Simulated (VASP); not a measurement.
**LaPb2 in VASP: convergence with ENAUG**

Input of the first run (ENAUG 300); the others differ in this setting and in those tied to it:

The input INCAR:

```
PREC = Medium ; ENCUT = 520
EDIFF = 1E-6 ; ISMEAR = 1
SIGMA = 0.1 ; LREAL = F
LASPH = T ; NELM = 60
ALGO = Normal ; ISIF = 2
LWAVE = F ; LCHARG = F
GGA = PS ; ENAUG = 300
```

File KPOINTS:

```
regular mesh
0
Gamma
  7 7 7
```

POSCAR

```
LaPb2
1.0
   -2.0663430000      2.0663430000      5.6384500000
    2.0663430000     -2.0663430000      5.6384500000
    2.0663430000      2.0663430000     -5.6384500000
Pb La
2 1
Direct
    0.6830010000      0.6853990000     -0.0030060000
    0.3117190000      0.3177160000      0.0019670000
   -0.0002380000      0.0061970000      0.0021140000
```

Potentials or basis: VASP PAW PBE potentials, release 64 (Pb_d, La).

Run with:

```sh
$ cat potpaw_PBE.64/Pb_d/POTCAR potpaw_PBE.64/La/POTCAR > POTCAR
$ mpirun -np 1 vasp_std > vasp.out
```

The cell isn't the ideal one: atoms moved at random, drawn with an rms of 0.02 Å.

The cell comes from a database or a generator and needn't be the stable form of this composition.

Hardware: 1 thread of Intel(R) Xeon(R) 6975P-C (Granite Rapids) (shared host).

```
ENAUG  energy less the tightest run, at zero smearing (meV/atom)  largest force (eV/Å)  SCF cycles  CPU time (s)  peak memory (GiB)
  300                                                      -0.13                 0.074          15           180               0.48
  400                                                      -0.01                 0.077          15           190               0.47
  500                                                       0.02                 0.078          15           190               0.48
  700                                                       0.01                 0.078          15           210               0.49
  900                                                       0.00                 0.078          15           210               0.51
 1200                                                       0.00                 0.078          15           210               0.53
 1600                                                       0.00                 0.078          15           190               0.57
```

Against the tightest run, the energy stays within 1 meV/atom from 300 on; the largest force stays within 0.005 eV/Å from 300 on. The tightest run that finished is the yardstick and may itself not be fully converged.

Caveat, for the tightest run too: the PAW data sets were made with another functional, which shifts forces and pressure a little. Spin-orbit coupling is left out, which matters for the levels of La, Pb.
